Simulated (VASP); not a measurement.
# RbBiO3 in VASP: notebook

Runs on RbBiO3. Level: PBEsol. Tasks: single point.

Everything below comes from runs of VASP 6.6.1. Logs are shortened: lines on timing, memory, paths and dates and some standing lists are left out, and cuts for length are marked.

## 1. The cell of the first run

Symmetry: Pm-3m, No. 221, cubic system. Conventional cell: a = 4.260 Å, b = 4.260 Å, c = 4.260 Å, α = 90.00°, β = 90.00°, γ = 90.00°. Rb (site symmetry m-3m) has 12 O at 3.01 Å and 8 Bi at 3.69 Å within 4.0 Å. Bi (site symmetry m-3m) has 6 O at 2.13 Å within 2.8 Å. Within 2.8 Å of O (site symmetry 4/mmm) lie 2 Bi at 2.13 Å.

## 2. Single point, PBEsol

INCAR

```
  PREC = Accurate
  ENCUT = 520
  EDIFF = 1E-6
  ISMEAR = -1
  SIGMA = 0.02
  LREAL = F
  LASPH = T
  NELM = 100
  ALGO = Normal
  ISIF = 2
  LWAVE = F
  LCHARG = T
  GGA = PS
  LELF = T
  LVHAR = T
  NBANDS = 29
```

KPOINTS

```
Automatic mesh
0
Gamma
  6 6 6
```

POSCAR

```
RbBiO3
1.0
    4.2598220000      0.0000000000      0.0000000000
    0.0000000000      4.2598220000      0.0000000000
    0.0000000000      0.0000000000      4.2598220000
Rb Bi O
1 1 3
Direct
    0.0000000000      0.0000000000      0.0000000000
    0.5000000000      0.5000000000      0.5000000000
    0.5000000000      0.5000000000      0.0000000000
    0.5000000000      0.0000000000      0.5000000000
    0.0000000000      0.5000000000      0.5000000000
```

Potentials or basis: VASP PAW PBE potentials, release 64 (Rb_sv, Bi_d, O).

Launch:

```bash
$ cat potpaw_PBE.64/Rb_sv/POTCAR potpaw_PBE.64/Bi_d/POTCAR potpaw_PBE.64/O/POTCAR > POTCAR
$ mpirun -np 1 vasp_std > vasp.out
```

OUTCAR:

```text
PREC = Accurate
   ENCUT = 520
   EDIFF = 1E-6
   ISMEAR = -1
   LREAL = F
   LASPH = T
   NELM = 100
   ISIF = 2
   GGA = PS

 ion  position               nearest neighbor table
   1  0.000  0.000  0.000-   3 3.01   4 3.01   5 3.01   4 3.01   5 3.01   3 3.01   5 3.01   5 3.01
                             3 3.01   4 3.01   4 3.01   3 3.01   2 3.69   2 3.69   2 3.69   2 3.69
   2  0.500  0.500  0.500-   3 2.13   4 2.13   5 2.13   3 2.13   4 2.13   5 2.13   1 3.69   1 3.69
                             1 3.69   1 3.69   1 3.69   1 3.69   1 3.69   1 3.69
   3  0.500  0.500  0.000-   2 2.13   2 2.13   1 3.01   1 3.01   1 3.01   1 3.01
   4  0.500  0.000  0.500-   2 2.13   2 2.13   1 3.01   1 3.01   1 3.01   1 3.01
   5  0.000  0.500  0.500-   2 2.13   2 2.13   1 3.01   1 3.01   1 3.01   1 3.01

  LATTYP: Found a simple cubic cell.
 ALAT       =     4.2598220000

  Lattice vectors:

 A1 = (   4.2598220000,   0.0000000000,   0.0000000000)
 A2 = (   0.0000000000,   4.2598220000,   0.0000000000)
 A3 = (   0.0000000000,   0.0000000000,   4.2598220000)

Analysis of symmetry for initial positions (statically):
=====================================================================
 Subroutine PRICEL returns:
 Original cell was already a primitive cell.

 Routine SETGRP: Setting up the symmetry group for a
 simple cubic supercell.

 Subroutine GETGRP returns: Found 48 space group operations
 (whereof 48 operations were pure point group operations)
 out of a pool of 48 trial point group operations.

The static configuration has the point symmetry O_h .

Analysis of symmetry for dynamics (positions and initial velocities):
=====================================================================
 Subroutine PRICEL returns:
 Original cell was already a primitive cell.

 Routine SETGRP: Setting up the symmetry group for a
 simple cubic supercell.

 Subroutine GETGRP returns: Found 48 space group operations
 (whereof 48 operations were pure point group operations)
 out of a pool of 48 trial point group operations.

The dynamic configuration has the point symmetry O_h .

 Subroutine INISYM returns: Found 48 space group operations
 (whereof 48 operations are pure point group operations),
 and found     1 'primitive' translations

----------------------------------------------------------------------------------------

                                     Primitive cell

  volume of cell :      77.2991

  direct lattice vectors                    reciprocal lattice vectors
     4.259822000  0.000000000  0.000000000     0.234751593  0.000000000  0.000000000
     0.000000000  4.259822000  0.000000000     0.000000000  0.234751593  0.000000000
     0.000000000  0.000000000  4.259822000     0.000000000  0.000000000  0.234751593

  length of vectors
     4.259822000  4.259822000  4.259822000     0.234751593  0.234751593  0.234751593

  position of ions in fractional coordinates (direct lattice)
     0.000000000  0.000000000  0.000000000
     0.500000000  0.500000000  0.500000000
     0.500000000  0.500000000  0.000000000
     0.500000000  0.000000000  0.500000000
     0.000000000  0.500000000  0.500000000

  ion indices of the primitive-cell ions
   primitive index   ion index
                 1           1
                 2           2
                 3           3
                 4           4
                 5           5

----------------------------------------------------------------------------------------

 KPOINTS: Automatic mesh

Automatic generation of k-mesh.
 Grid dimensions read from file:
 generate k-points for:    6    6    6

 Generating k-lattice:

  Cartesian coordinates                     Fractional coordinates (reciprocal lattice)
     0.039125265  0.000000000  0.000000000     0.166666667  0.000000000  0.000000000
     0.000000000  0.039125265  0.000000000     0.000000000  0.166666667  0.000000000
     0.000000000  0.000000000  0.039125265     0.000000000  0.000000000  0.166666667

  Length of vectors
     0.039125265  0.039125265  0.039125265

  Shift w.r.t. Gamma in fractional coordinates (k-lattice)
     0.000000000  0.000000000  0.000000000

 Subroutine IBZKPT returns following result:
 ===========================================

 Found     20 irreducible k-points:

 Following reciprocal coordinates:
            Coordinates               Weight
  0.000000  0.000000  0.000000      1.000000
  0.166667  0.000000  0.000000      6.000000
  0.333333  0.000000  0.000000      6.000000
  0.500000  0.000000  0.000000      3.000000
  0.166667  0.166667  0.000000     12.000000
  0.333333  0.166667  0.000000     24.000000
[... 12 lines left out ...]
  0.500000  0.500000  0.333333      6.000000
  0.500000  0.500000  0.500000      1.000000
   k-points           NKPTS =     20   k-points in BZ     NKDIM =     20   number of bands    NBANDS=     29
   number of dos      NEDOS =    301   number of ions     NIONS =      5
   total plane-waves  NPLWV =  32768
   dimension x,y,z NGX =    32 NGY =   32 NGZ =   32
   dimension x,y,z NGXF=    64 NGYF=   64 NGZF=   64
   ions per type =               1   1   3
   NGX,Y,Z   is equivalent  to a cutoff of  12.49, 12.49, 12.49 a.u.
   NGXF,Y,Z  is equivalent  to a cutoff of  24.98, 24.98, 24.98 a.u.
 SYSTEM =  unknown system
   PREC   = accura    normal or accurate (medium, high low for compatibility)
   ISTART =      0    job   : 0-new  1-cont  2-samecut
   ICHARG =      2    charge: 1-file 2-atom 10-const
   ISPIN  =      1    spin polarized calculation?
   LNONCOLLINEAR =      F non collinear calculations
   LSORBIT =      F    spin-orbit coupling
   LASPH  =      T    aspherical Exc in radial PAW
   ENCUT  =  520.0 eV  38.22 Ry    6.18 a.u.   7.92  7.92  7.92*2*pi/ulx,y,z
   NELM   =    100;   NELMIN=  2; NELMDL= -5     # of ELM steps
   EDIFF  = 0.1E-05   stopping-criterion for ELM
   LREAL  =      F    real-space projection
   EDIFFG = 0.1E-04   stopping-criterion for IOM
   NSW    =      0    number of steps for IOM
   IBRION =     -1    ionic relax: 0-MD 1-quasi-New 2-CG
   NFREE  =      0    steps in history (QN), initial steepest desc. (CG)
   ISIF   =      2    stress and relaxation
   ISYM   =      2    0-nonsym 1-usesym 2-fastsym
   POTIM  = 0.5000    time-step for ionic-motion
   TEBEG  =    0.0;   TEEND  =   0.0 temperature during run
   PSTRESS=    0.0 pullay stress
   NELECT =      42.0000    total number of electrons
   NUPDOWN=      -1.0000    fix difference up-down
   EMIN   =  10.00;   EMAX   =-10.00  energy-range for DOS
   EFERMI =   0.00;   METHOD = LEGACY
   ISMEAR =    -1;   SIGMA  =   0.02  broadening in eV -4-tet -1-fermi 0-gaus
   EFERMI_NEDOS =   21; number of points for ismear=-14 and -15
   IALGO  =     38    algorithm
   IMIX   =      4    mixing-type and parameters
     AMIX     =   0.40;   BMIX     =  1.00
     AMIX_MAG =   1.60;   BMIX_MAG =  1.00
  volume/ion in A,a.u.               =      15.46       104.33
  Fermi-wavevector in a.u.,A,eV,Ry     =   1.335877  2.524442 24.280513  1.784567
  Thomas-Fermi vector in A             =   2.464547
   LORBIT       =      0    0 simple, 1 ext, 2 COOP (PROOUT), +10 PAW based schemes
   GGA     = PS    functional components
   LHFCALC =     F    Hartree Fock is set to
   AEXX    =    0.0000 exact exchange contribution
   IVDW    =     0    specifies the selected vdW correction
   LEPSILON=     F    determine dielectric tensor
   LRPA    =     F    only Hartree local field effects (RPA)
 non-spin polarized calculation
  energy-cutoff  :      520.00
  volume of cell :       77.30
 maximum number of plane-waves:      2103
 NGX is ok and might be reduce to    32
   NGX = 15   NGY = 15   NGZ = 15

 number of electron      41.9999998 magnetization

 Free energy of the ion-electron system (eV)
  ---------------------------------------------------
  ext. energy  EPLUGINS =         0.00000000
  ---------------------------------------------------
  free energy    TOTEN  =       -26.49359916 eV

  energy without entropy =      -26.49048124  energy(sigma->0) =      -26.49204020

 E-fermi :   2.5123     XC(G=0): -10.5642

 val. band max:        2.4581211315   @ k =   0.5000   0.3333   0.1667
 cond. band min:       2.5186906077   @ k =   0.5000   0.3333   0.3333
 fundamental gap:      0.0605694763
 Fermi energy:         2.5122891887

 k-point     1 :       0.0000    0.0000    0.0000
  band No.  band energies     occupation
      1     -21.0045      2.00000
      2     -19.6867      2.00000
      3     -19.6867      2.00000
      4     -19.0798      2.00000
      5     -19.0798      2.00000
      6     -19.0798      2.00000
[... 21 lines left out ...]
     28      12.3779      0.00000
     29      13.5892      0.00000

 k-point     2 :       0.1667    0.0000    0.0000
  band No.  band energies     occupation
      1     -20.9954      2.00000
      2     -19.6863      2.00000
      3     -19.6332      2.00000
      4     -19.0830      2.00000
      5     -19.0830      2.00000
      6     -19.0797      2.00000
[... 21 lines left out ...]
     28      12.5024      0.00000
     29      13.1801      0.00000

 k-point     3 :       0.3333    0.0000    0.0000
  band No.  band energies     occupation
      1     -20.9772      2.00000
      2     -19.6857      2.00000
      3     -19.5234      2.00000
      4     -19.0894      2.00000
      5     -19.0894      2.00000
      6     -19.0795      2.00000
[... 21 lines left out ...]
     28      12.4208      0.00000
     29      12.8096      0.00000

 k-point     4 :       0.5000    0.0000    0.0000
  band No.  band energies     occupation
      1     -20.9681      2.00000
      2     -19.6854      2.00000
      3     -19.4672      2.00000
      4     -19.0926      2.00000
      5     -19.0926      2.00000
      6     -19.0794      2.00000
[... 469 lines left out ...]
     28      13.7008      0.00000
     29      13.9755      0.00000

 k-point    19 :       0.5000    0.5000    0.3333
  band No.  band energies     occupation
      1     -20.9325      2.00000
      2     -19.3894      2.00000
      3     -19.3201      2.00000
      4     -19.1042      2.00000
      5     -19.1023      2.00000
      6     -19.1023      2.00000
[... 21 lines left out ...]
     28      14.0108      0.00000
     29      14.1923      0.00000

 k-point    20 :       0.5000    0.5000    0.5000
  band No.  band energies     occupation
      1     -20.9273      2.00000
      2     -19.3200      2.00000
      3     -19.3200      2.00000
      4     -19.1057      2.00000
      5     -19.1057      2.00000
      6     -19.1057      2.00000
[... 21 lines left out ...]
     28      14.0310      0.00000
     29      14.0310      0.00000

------------------------ aborting loop because EDIFF is reached ----------------------------------------

  FORCE on cell =-STRESS in cart. coord.  units (eV):
  Direction    XX          YY          ZZ          XY          YZ          ZX
  --------------------------------------------------------------------------------------
  -------------------------------------------------------------------------------------
  Total       -0.0107483     -0.0107483     -0.0107483     -0.0000000      0.0000000      0.0000000
  in kB       -0.2227801     -0.2227801     -0.2227801     -0.0000000      0.0000000      0.0000000
  external PRESSURE =      -0.2227801 kB  Pullay stress =       0.0000000 kB

 VOLUME and BASIS-vectors are now :
 -----------------------------------------------------------------------------
  energy-cutoff  :      520.00
  volume of cell :       77.30
      direct lattice vectors                 reciprocal lattice vectors
     4.259822000  0.000000000  0.000000000     0.234751593  0.000000000  0.000000000
     0.000000000  4.259822000  0.000000000     0.000000000  0.234751593  0.000000000
     0.000000000  0.000000000  4.259822000     0.000000000  0.000000000  0.234751593

 POSITION                                       TOTAL-FORCE (eV/Angst)
 -----------------------------------------------------------------------------------
      0.00000      0.00000      0.00000         0.000000      0.000000      0.000000
      2.12991      2.12991      2.12991         0.000000      0.000000      0.000000
      2.12991      2.12991      0.00000         0.000000      0.000000      0.000000
      2.12991      0.00000      2.12991         0.000000      0.000000      0.000000
      0.00000      2.12991      2.12991         0.000000      0.000000      0.000000
 -----------------------------------------------------------------------------------
    total drift:                                0.000000     -0.000000     -0.000000

  FREE ENERGIE OF THE ION-ELECTRON SYSTEM (eV)
  ---------------------------------------------------
  free  energy   TOTEN  =       -26.4935991624 eV

  energy  without entropy=      -26.4904812399  energy(sigma->0) =      -26.49204020
```

It took 18 s on 1 thread of Intel Xeon 6975P-C (Granite Rapids), shared host; peak memory 0.19 GiB.

Results:

| Property | Result |
| --- | --- |
| Free energy | -26.4936 eV |
| Pressure | 0.0 GPa |
| Band gap on the k mesh | zero (band 21 reaches 2.65 eV, above the bottom of band 22 at 1.93 eV) |

Levels at points of the mesh, in eV from the Fermi level:
| k point | band 17 | band 18 | band 19 | band 20 | band 21 | band 22 | band 23 | band 24 | band 25 | band 26 |
| --- | --- | --- | --- | --- | --- | --- | --- | --- | --- | --- |
| (0.00, 0.00, 0.00) | -0.72 | -0.72 | -0.72 | -0.58 | -0.58 | -0.58 | 7.13 | 7.77 | 7.77 | 9.87 |
| (0.50, 0.00, 0.00) | -1.07 | -0.87 | -0.87 | -0.73 | -0.73 | 1.82 | 7.36 | 9.15 | 9.39 | 9.39 |
| (0.50, 0.50, 0.00) | -1.09 | -1.05 | -1.05 | -0.94 | 0.11 | 3.64 | 6.67 | 6.67 | 8.97 | 9.89 |
| (0.50, 0.50, 0.50) | -0.93 | -0.93 | 0.14 | 0.14 | 0.14 | 5.06 | 5.06 | 5.06 | 5.22 | 10.56 |

Caveat: the PAW data sets were made with another functional, which shifts forces and pressure a little; spin-orbit coupling is left out, which moves the levels of the heavy elements.

## 3. Single point, PBEsol

This run uses another cell than the first one, of 14.69 Å³/atom, 0.950 times its volume.

INCAR

```
SYSTEM = RbBiO3
PREC = Accurate ; ENCUT = 520
EDIFF = 1E-7 ; ISMEAR = -1
SIGMA = 0.02 ; LREAL = .False.
LASPH = .True. ; NELM = 60
ALGO = Normal ; ISIF = 2
LWAVE = .False. ; LCHARG = .False.
GGA = PS ; NBANDS = 29
```

KPOINTS

```
Automatic mesh
0
Gamma
  6 6 6
  0 0 0
```

Changes to POSCAR since step 2:

```diff
@@ -4,3 +4,3 @@
     0.0000000000      4.2598220000      0.0000000000
-    0.0000000000      0.0000000000      4.2598220000
+    0.0000000000      0.0000000000      4.0468309000
 Rb Bi O
```

Potentials or basis: VASP PAW PBE potentials, release 64 (Rb_sv, Bi_d, O).

Launch:

```bash
$ cat potpaw_PBE.64/Rb_sv/POTCAR potpaw_PBE.64/Bi_d/POTCAR potpaw_PBE.64/O/POTCAR > POTCAR
$ mpirun -np 1 vasp_std > vasp.out
```

Wall time 40 s (1 thread of Intel Xeon 6975P-C (Granite Rapids), shared host); peak memory 0.22 GiB.

The run converged. Its results:

```yaml
Free_energy: -26.3170 eV
Pressure: 6.2 GPa
Band_gap_on_the_k_mesh: zero (band 21 reaches 3.15 eV, above the bottom of band 22 at 2.46 eV)
```

Stress tensor (GPa, compression positive):
```
 1.56  0.00  0.00
 0.00  1.56  0.00
 0.00  0.00 15.32
```

Levels at points of the mesh, in eV from the Fermi level:
```
           k point  band 18  band 19  band 20  band 21  band 22  band 23  band 24  band 25
(0.00, 0.00, 0.00)    -1.08    -0.66    -0.56    -0.56    -0.55     7.36     7.62     7.87
(0.50, 0.00, 0.00)    -1.22    -0.88    -0.65    -0.63     2.03     7.62     9.06     9.44
(0.50, 0.50, 0.00)    -0.98    -0.98    -0.90     0.10     3.90     6.93     6.93     9.73
(0.00, 0.00, 0.50)    -1.16    -1.15    -0.90    -0.90     2.56     8.07     9.53     9.53
(0.50, 0.00, 0.50)    -0.98    -0.95    -0.90     0.03     4.29     6.71     7.60     9.01
(0.50, 0.50, 0.50)    -0.88     0.09     0.09     0.14     5.07     5.07     5.70     5.84
```

Caveat: the PAW data sets were made with another functional, which shifts forces and pressure a little; spin-orbit coupling is left out, which moves the levels of the heavy elements.
